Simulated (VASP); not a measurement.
# Ga3C (I4/mmm) in VASP: further runs

Runs on Ga3C. Level: PBEsol. Tasks: single point.

Program: VASP 6.6.1. These are calculated values, not measurements. Logs are shortened: lines on timing, memory, paths and dates and some standing lists are left out, and cuts for length are marked.

### 1 The cell of the first run

Symmetry: I4/mmm, No. 139, tetragonal system. The conventional cell has a = 4.338 Å, b = 4.338 Å, c = 7.555 Å, α = 90.00°, β = 90.00°, γ = 90.00°. Within 3.8 Å of Ga (site symmetry -4m2) lie 10 Ga at 2.88 to 3.78 Å and 4 C at 2.88 Å. Ga (site symmetry 4/mmm) has 8 Ga at 2.88 Å and 6 C at 3.07 to 3.78 Å within 3.8 Å. C (site symmetry 4/mmm) has 14 Ga at 2.88 to 3.78 Å within 3.8 Å.

### 2 Single point, PBEsol (Sn replaced by C, lengths x 0.925, strained)

Input file INCAR:

```
PREC = Accurate
ENCUT = 520
EDIFF = 1E-6
ISMEAR = 0
SIGMA = 0.1
LREAL = False
LASPH = True
NELM = 100
ALGO = Normal
ISIF = 2
LWAVE = False
LCHARG = True
GGA = PS
LELF = True
LVHAR = True
NBANDS = 30
```

Input file KPOINTS:

```
Automatic mesh
0
Gamma
  14 14 14
```

Input file POSCAR:

```
Ga3C
1.0
   -2.1692483355      2.1692483355      3.7772871699
    2.1692483355     -2.1692483355      3.7772871699
    2.1692483355      2.1692483355     -3.7772871699
Ga C
3 1
Direct
    0.7500000000      0.2500000000      0.5000000000
    0.2500000000      0.7500000000      0.5000000000
    0.5000000000      0.5000000000      0.0000000000
    0.0000000000      0.0000000000      0.0000000000
```

Potentials or basis: VASP PAW PBE potentials, release 64 (Ga_d, C).

Started as:

```bash
$ cat potpaw_PBE.64/Ga_d/POTCAR potpaw_PBE.64/C/POTCAR > POTCAR
$ mpirun -np 1 vasp_std > vasp.out
```

OUTCAR:

```text
PREC = Accurate
   ENCUT = 520
   EDIFF = 1E-6
   ISMEAR = 0
   LREAL = False
   LASPH = True
   NELM = 100
   ISIF = 2
   GGA = PS

 ion  position               nearest neighbor table
   1  0.750  0.250  0.500-   3 2.88   3 2.88   3 2.88   3 2.88
   2  0.250  0.750  0.500-   3 2.88   3 2.88   3 2.88   3 2.88
   3  0.500  0.500  0.000-   2 2.88   1 2.88   1 2.88   2 2.88   1 2.88   2 2.88   2 2.88   1 2.88

   4  0.000  0.000  0.000-

  LATTYP: Found a body centered tetragonal cell.
 ALAT       =     4.3384966710
 C/A-ratio  =     1.7412884952

  Lattice vectors:

 A1 = (  -2.1692483355,   2.1692483355,   3.7772871699)
 A2 = (   2.1692483355,  -2.1692483355,   3.7772871699)
 A3 = (   2.1692483355,   2.1692483355,  -3.7772871699)

Analysis of symmetry for initial positions (statically):
=====================================================================
 Subroutine PRICEL returns:
 Original cell was already a primitive cell.

 Routine SETGRP: Setting up the symmetry group for a
 body centered tetragonal supercell.

 Subroutine GETGRP returns: Found 16 space group operations
 (whereof 16 operations were pure point group operations)
 out of a pool of 16 trial point group operations.

The static configuration has the point symmetry D_4h.

Analysis of symmetry for dynamics (positions and initial velocities):
=====================================================================
 Subroutine PRICEL returns:
 Original cell was already a primitive cell.

 Routine SETGRP: Setting up the symmetry group for a
 body centered tetragonal supercell.

 Subroutine GETGRP returns: Found 16 space group operations
 (whereof 16 operations were pure point group operations)
 out of a pool of 16 trial point group operations.

The dynamic configuration has the point symmetry D_4h.

 Subroutine INISYM returns: Found 16 space group operations
 (whereof 16 operations are pure point group operations),
 and found     1 'primitive' translations

----------------------------------------------------------------------------------------

                                     Primitive cell

  volume of cell :      71.0982

  direct lattice vectors                    reciprocal lattice vectors
    -2.169248335  2.169248335  3.777287170     0.000000000  0.230494587  0.132370132
     2.169248335 -2.169248335  3.777287170     0.230494587  0.000000000  0.132370132
     2.169248335  2.169248335 -3.777287170     0.230494587  0.230494587  0.000000000

  length of vectors
     4.866125260  4.866125260  4.866125260     0.265799937  0.265799937  0.325968572

  position of ions in fractional coordinates (direct lattice)
     0.750000000  0.250000000  0.500000000
     0.250000000  0.750000000  0.500000000
     0.500000000  0.500000000  0.000000000
     0.000000000  0.000000000  0.000000000

  ion indices of the primitive-cell ions
   primitive index   ion index
                 1           1
                 2           2
                 3           3
                 4           4

----------------------------------------------------------------------------------------

 KPOINTS: Automatic mesh

Automatic generation of k-mesh.
 Grid dimensions read from file:
 generate k-points for:   14   14   14

 Generating k-lattice:

  Cartesian coordinates                     Fractional coordinates (reciprocal lattice)
     0.000000000  0.016463899  0.009455009     0.071428571  0.000000000  0.000000000
     0.016463899  0.000000000  0.009455009     0.000000000  0.071428571  0.000000000
     0.016463899  0.016463899  0.000000000     0.000000000  0.000000000  0.071428571

  Length of vectors
     0.018985710  0.018985710  0.023283469

  Shift w.r.t. Gamma in fractional coordinates (k-lattice)
     0.000000000  0.000000000  0.000000000

 Subroutine IBZKPT returns following result:
 ===========================================

 Found    244 irreducible k-points:

 Following reciprocal coordinates:
            Coordinates               Weight
  0.000000  0.000000  0.000000      1.000000
  0.071429 -0.000000  0.000000      8.000000
  0.142857 -0.000000  0.000000      8.000000
  0.214286  0.000000  0.000000      8.000000
  0.285714 -0.000000  0.000000      8.000000
  0.357143 -0.000000  0.000000      8.000000
[... 16 lines left out ...]
  0.214286  0.142857  0.000000     16.000000
  0.285714  0.142857  0.000000     16.000000
 [... further k-points ...]
   k-points           NKPTS =    244   k-points in BZ     NKDIM =    244   number of bands    NBANDS=     30
   number of dos      NEDOS =    301   number of ions     NIONS =      4
   total plane-waves  NPLWV =  46656
   dimension x,y,z NGX =    36 NGY =   36 NGZ =   36
   dimension x,y,z NGXF=    72 NGYF=   72 NGZF=   72
   ions per type =               3   1
   NGX,Y,Z   is equivalent  to a cutoff of  12.30, 12.30, 12.30 a.u.
   NGXF,Y,Z  is equivalent  to a cutoff of  24.60, 24.60, 24.60 a.u.
 SYSTEM =  unknown system
   PREC   = accura    normal or accurate (medium, high low for compatibility)
   ISTART =      0    job   : 0-new  1-cont  2-samecut
   ICHARG =      2    charge: 1-file 2-atom 10-const
   ISPIN  =      1    spin polarized calculation?
   LNONCOLLINEAR =      F non collinear calculations
   LSORBIT =      F    spin-orbit coupling
   LASPH  =      T    aspherical Exc in radial PAW
   ENCUT  =  520.0 eV  38.22 Ry    6.18 a.u.   9.05  9.05  9.05*2*pi/ulx,y,z
   NELM   =    100;   NELMIN=  2; NELMDL= -5     # of ELM steps
   EDIFF  = 0.1E-05   stopping-criterion for ELM
   LREAL  =      F    real-space projection
   EDIFFG = 0.1E-04   stopping-criterion for IOM
   NSW    =      0    number of steps for IOM
   IBRION =     -1    ionic relax: 0-MD 1-quasi-New 2-CG
   NFREE  =      0    steps in history (QN), initial steepest desc. (CG)
   ISIF   =      2    stress and relaxation
   ISYM   =      2    0-nonsym 1-usesym 2-fastsym
   POTIM  = 0.5000    time-step for ionic-motion
   TEBEG  =    0.0;   TEEND  =   0.0 temperature during run
   PSTRESS=    0.0 pullay stress
   NELECT =      43.0000    total number of electrons
   NUPDOWN=      -1.0000    fix difference up-down
   EMIN   =  10.00;   EMAX   =-10.00  energy-range for DOS
   EFERMI =   0.00;   METHOD = LEGACY
   ISMEAR =     0;   SIGMA  =   0.10  broadening in eV -4-tet -1-fermi 0-gaus
   EFERMI_NEDOS =   21; number of points for ismear=-14 and -15
   IALGO  =     38    algorithm
   IMIX   =      4    mixing-type and parameters
     AMIX     =   0.40;   BMIX     =  1.00
     AMIX_MAG =   1.60;   BMIX_MAG =  1.00
  volume/ion in A,a.u.               =      17.77       119.95
  Fermi-wavevector in a.u.,A,eV,Ry     =   1.384453  2.616236 26.078415  1.916709
  Thomas-Fermi vector in A             =   2.508956
   LORBIT       =      0    0 simple, 1 ext, 2 COOP (PROOUT), +10 PAW based schemes
   GGA     = PS    functional components
   LHFCALC =     F    Hartree Fock is set to
   AEXX    =    0.0000 exact exchange contribution
   IVDW    =     0    specifies the selected vdW correction
   LEPSILON=     F    determine dielectric tensor
   LRPA    =     F    only Hartree local field effects (RPA)
 non-spin polarized calculation
 Gauss-broadening in eV      SIGMA  =   0.10
  energy-cutoff  :      520.00
  volume of cell :       71.10
 maximum number of plane-waves:      1934
   NGX = 19   NGY = 19   NGZ = 19

 number of electron      42.9999980 magnetization

 Free energy of the ion-electron system (eV)
  ---------------------------------------------------
  ext. energy  EPLUGINS =         0.00000000
  ---------------------------------------------------
  free energy    TOTEN  =       -14.66937637 eV

  energy without entropy =      -14.66104007  energy(sigma->0) =      -14.66520822

 E-fermi :   4.3554     XC(G=0): -10.8527

 val. band max:        4.3421665720   @ k =  -0.1429   0.0714  -0.0000
 cond. band min:       4.3676178722   @ k =   0.2857   0.0714   0.0714
 fundamental gap:      0.0254513002
 Fermi energy:         4.3554164645

 k-point     1 :       0.0000    0.0000    0.0000
  band No.  band energies     occupation
      1     -10.4732      2.00000
      2     -10.4551      2.00000
      3     -10.4358      2.00000
      4     -10.4358      2.00000
      5     -10.3928      2.00000
      6     -10.3727      2.00000
[... 22 lines left out ...]
     29      11.6939      0.00000
     30      12.7483      0.00000

 k-point     2 :       0.0714   -0.0000    0.0000
  band No.  band energies     occupation
      1     -10.4699      2.00000
      2     -10.4533      2.00000
      3     -10.4387      2.00000
      4     -10.4380      2.00000
      5     -10.3962      2.00000
      6     -10.3672      2.00000
[... 22 lines left out ...]
     29      11.8974      0.00000
     30      12.8484      0.00000

 k-point     3 :       0.1429   -0.0000    0.0000
  band No.  band energies     occupation
      1     -10.4604      2.00000
      2     -10.4524      2.00000
      3     -10.4465      2.00000
      4     -10.4372      2.00000
      5     -10.4032      2.00000
      6     -10.3541      2.00000
[... 22 lines left out ...]
     29      12.3748      0.00000
     30      12.6983      0.00000

 k-point     4 :       0.2143    0.0000    0.0000
  band No.  band energies     occupation
      1     -10.4568      2.00000
      2     -10.4556      2.00000
      3     -10.4452      2.00000
      4     -10.4268      2.00000
      5     -10.4100      2.00000
      6     -10.3377      2.00000
[... 22 lines left out ...]
     29      12.1834      0.00000
     30      12.6679      0.00000

 k-point     5 :       0.2857   -0.0000    0.0000
  band No.  band energies     occupation
      1     -10.4671      2.00000
      2     -10.4567      2.00000
      3     -10.4260      2.00000
      4     -10.4196      2.00000
      5     -10.4072      2.00000
      6     -10.3206      2.00000
[... 22 lines left out ...]
     29      11.9171      0.00000
     30      12.1051      0.00000
[... 526 lines left out ...]
     29      11.9864      0.00000
     30      12.8780      0.00000

 k-point    22 :       0.1429    0.1429    0.0000
  band No.  band energies     occupation
      1     -10.4702      2.00000
      2     -10.4500      2.00000
      3     -10.4482      2.00000
      4     -10.4299      2.00000
      5     -10.4098      2.00000
      6     -10.3456      2.00000
[... 22 lines left out ...]
     29      11.4035      0.00000
     30      12.5512      0.00000

 k-point    23 :       0.2143    0.1429    0.0000
  band No.  band energies     occupation
      1     -10.4765      2.00000
      2     -10.4539      2.00000
      3     -10.4362      2.00000
      4     -10.4173      2.00000
      5     -10.4151      2.00000
      6     -10.3331      2.00000
[... 22 lines left out ...]
     29      10.8492      0.00000
     30      12.7366      0.00000

 k-point    24 :       0.2857    0.1429    0.0000
  band No.  band energies     occupation
      1     -10.4798      2.00000
      2     -10.4556      2.00000
      3     -10.4230      2.00000
      4     -10.4182      2.00000
      5     -10.4020      2.00000
      6     -10.3170      2.00000
[... 22 lines left out ...]
     29      11.4570      0.00000
     30      12.7728      0.00000

 [... further k-points ...]
[... 5 lines left out ...]
  --------------------------------------------------------------------------------------
  -------------------------------------------------------------------------------------
  Total       -4.5805062     -4.5805062     -4.8562533      0.0000000      0.0000000      0.0000000
  in kB     -103.2203953   -103.2203953   -109.4342772      0.0000000      0.0000000      0.0000000
  external PRESSURE =    -105.2916893 kB  Pullay stress =       0.0000000 kB

 VOLUME and BASIS-vectors are now :
 -----------------------------------------------------------------------------
  energy-cutoff  :      520.00
  volume of cell :       71.10
      direct lattice vectors                 reciprocal lattice vectors
    -2.169248335  2.169248335  3.777287170     0.000000000  0.230494587  0.132370132
     2.169248335 -2.169248335  3.777287170     0.230494587  0.000000000  0.132370132
     2.169248335  2.169248335 -3.777287170     0.230494587  0.230494587  0.000000000

 POSITION                                       TOTAL-FORCE (eV/Angst)
 -----------------------------------------------------------------------------------
      0.00000      2.16925      1.88864         0.000000     -0.000000     -0.000000
      2.16925      0.00000      1.88864         0.000000     -0.000000      0.000000
      0.00000      0.00000      3.77729        -0.000000      0.000000      0.000000
      0.00000      0.00000      0.00000        -0.000000      0.000000      0.000000
 -----------------------------------------------------------------------------------
    total drift:                               -0.000000      0.000000      0.000000

  FREE ENERGIE OF THE ION-ELECTRON SYSTEM (eV)
  ---------------------------------------------------
  free  energy   TOTEN  =       -14.6693763682 eV

  energy  without entropy=      -14.6610400686  energy(sigma->0) =      -14.66520822
```

Run time: 4.5 min. Hardware: 1 thread of AMD EPYC 9R45 (Zen 5), shared host; peak memory 0.48 GiB.

Results:

```
Free energy            : -14.6694 eV
Pressure               : -10.5 GPa
Band gap on the k mesh : zero (an odd number of electrons rules out a gap without spin polarisation)
```

Stress tensor (GPa, compression positive):
```
-10.32   0.00   0.00
  0.00 -10.32   0.00
  0.00   0.00 -10.94
```

Caveat: the cell differs from its parent crystal (Sn replaced by C, lengths x 0.925, strained); the cell stands under tension; the PAW data sets were made with another functional, which shifts forces and pressure a little.

### 3 Single point, PBEsol (Sn replaced by C, lengths x 0.925, strained)

Input file INCAR:

```
SYSTEM = Ga3C
PREC = Accurate ; ENCUT = 520
EDIFF = 1E-6 ; ISMEAR = 0
SIGMA = 0.1 ; LREAL = .FALSE.
LASPH = .TRUE. ; NELM = 100
ALGO = Normal ; ISIF = 2
LWAVE = .FALSE. ; LCHARG = .TRUE.
GGA = PS ; LELF = .TRUE.
LVHAR = .TRUE. ; NBANDS = 30
```

Input file KPOINTS:

```
Automatic mesh
0
G
  6 6 6
  0 0 0
```

POSCAR is that of step 2.

Potentials or basis: VASP PAW PBE potentials, release 64 (Ga_d, C).

Started as:

```bash
$ cat potpaw_PBE.64/Ga_d/POTCAR potpaw_PBE.64/C/POTCAR > POTCAR
$ mpirun -np 1 vasp_std > vasp.out
```

Run time: 36 s. Hardware: 1 thread of AMD EPYC 9R45 (Zen 5), shared host; peak memory 0.19 GiB.

It converged, with:

```
Free energy            : -14.6457 eV
Pressure               : -10.1 GPa
Band gap on the k mesh : zero (an odd number of electrons rules out a gap without spin polarisation)
```

Stress tensor (GPa, compression positive):
```
 -9.26   0.00   0.00
  0.00  -9.26   0.00
  0.00   0.00 -11.68
```

Levels at points of the mesh, in eV from the Fermi level:
```
           k point  band 17  band 18  band 19  band 20  band 21  band 22  band 23  band 24  band 25  band 26
(0.00, 0.00, 0.00)    -5.84    -1.55    -1.24    -1.07    -1.07    -0.15     0.34     0.34     0.38     1.71
(0.50, 0.00, 0.00)    -8.11    -4.96    -3.07    -1.09    -0.70    -0.66     0.29     1.52     3.75     3.88
(0.50, 0.50, 0.00)    -6.67    -5.76    -4.39    -3.78    -3.71     1.19     1.66     2.61     3.57     3.90
(0.50, 0.50, 0.50)    -8.13    -5.10    -2.99    -2.99    -2.57     1.59     2.67     2.67     5.41     6.47
```

Caveat: the cell differs from its parent crystal (Sn replaced by C, lengths x 0.925, strained); the cell stands under tension; the PAW data sets were made with another functional, which shifts forces and pressure a little.
